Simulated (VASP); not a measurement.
Here is a VASP 6.6.1 calculation.

INCAR

```
ALGO = Fast ; EDIFF = 1E-8
ENCUT = 520 ; GGA = PE
ISIF = 2 ; ISMEAR = -1
LASPH = T ; LCHARG = F
LEFG = T ; LREAL = Auto
LWAVE = F ; NBANDS = 83
NELM = 100 ; PREC = Accurate
SIGMA = 0.02
```

The input KPOINTS:

```
k-points
0
Gamma
  3 3 4
```

POSCAR

```
V4SnO12
1.0
    5.1861460000     -4.5887420000      0.0000000000
    5.1861460000      4.5887420000      0.0000000000
   -2.1356410000      0.0000000000      5.5911980000
V Sn O
4 1 12
Direct
    0.2048150000      0.3869310000      0.0110940000
    0.3908370000      0.2122710000      0.5241260000
    0.6130690000      0.7951850000      0.9889060000
    0.7877290000      0.6091630000      0.4758740000
    0.9178660000      0.0821340000      0.5000000000
    0.0266150000      0.2110520000      0.8557570000
    0.0900780000      0.6072780000      0.0544200000
    0.2086810000      0.0435950000      0.4448880000
    0.3593040000      0.3713650000      0.8008760000
    0.3927220000      0.9099220000      0.9455800000
    0.3501250000      0.3492710000      0.3043500000
    0.6286350000      0.6406960000      0.1991240000
    0.6283620000      0.0968240000      0.5578030000
    0.6507290000      0.6498750000      0.6956500000
    0.7889480000      0.9733850000      0.1442430000
    0.9031760000      0.3716380000      0.4421970000
    0.9564050000      0.7913190000      0.5551120000
```

Potentials or basis: VASP PAW PBE potentials, release 64 (V_sv, Sn_d, O).

Command:

```bash
$ cat potpaw_PBE.64/V_sv/POTCAR potpaw_PBE.64/Sn_d/POTCAR potpaw_PBE.64/O/POTCAR > POTCAR
$ mpirun -np 1 vasp_std > vasp.out
```

Task: What does it give for the pressure?

Result: -3.4 GPa.

Task: Predict the largest force.

Result: 0.952 eV/Å.

Stress tensor (GPa, compression positive):
```
-3.33  0.00 -0.06
 0.00 -3.88  0.00
-0.06  0.00 -3.05
```

Timing: the VASP run behind this (17 atoms in its input) took 13 min (wall time) on one MPI rank of Intel Xeon Platinum 8488C (Sapphire Rapids). The host was shared with other jobs, which can slow a run.
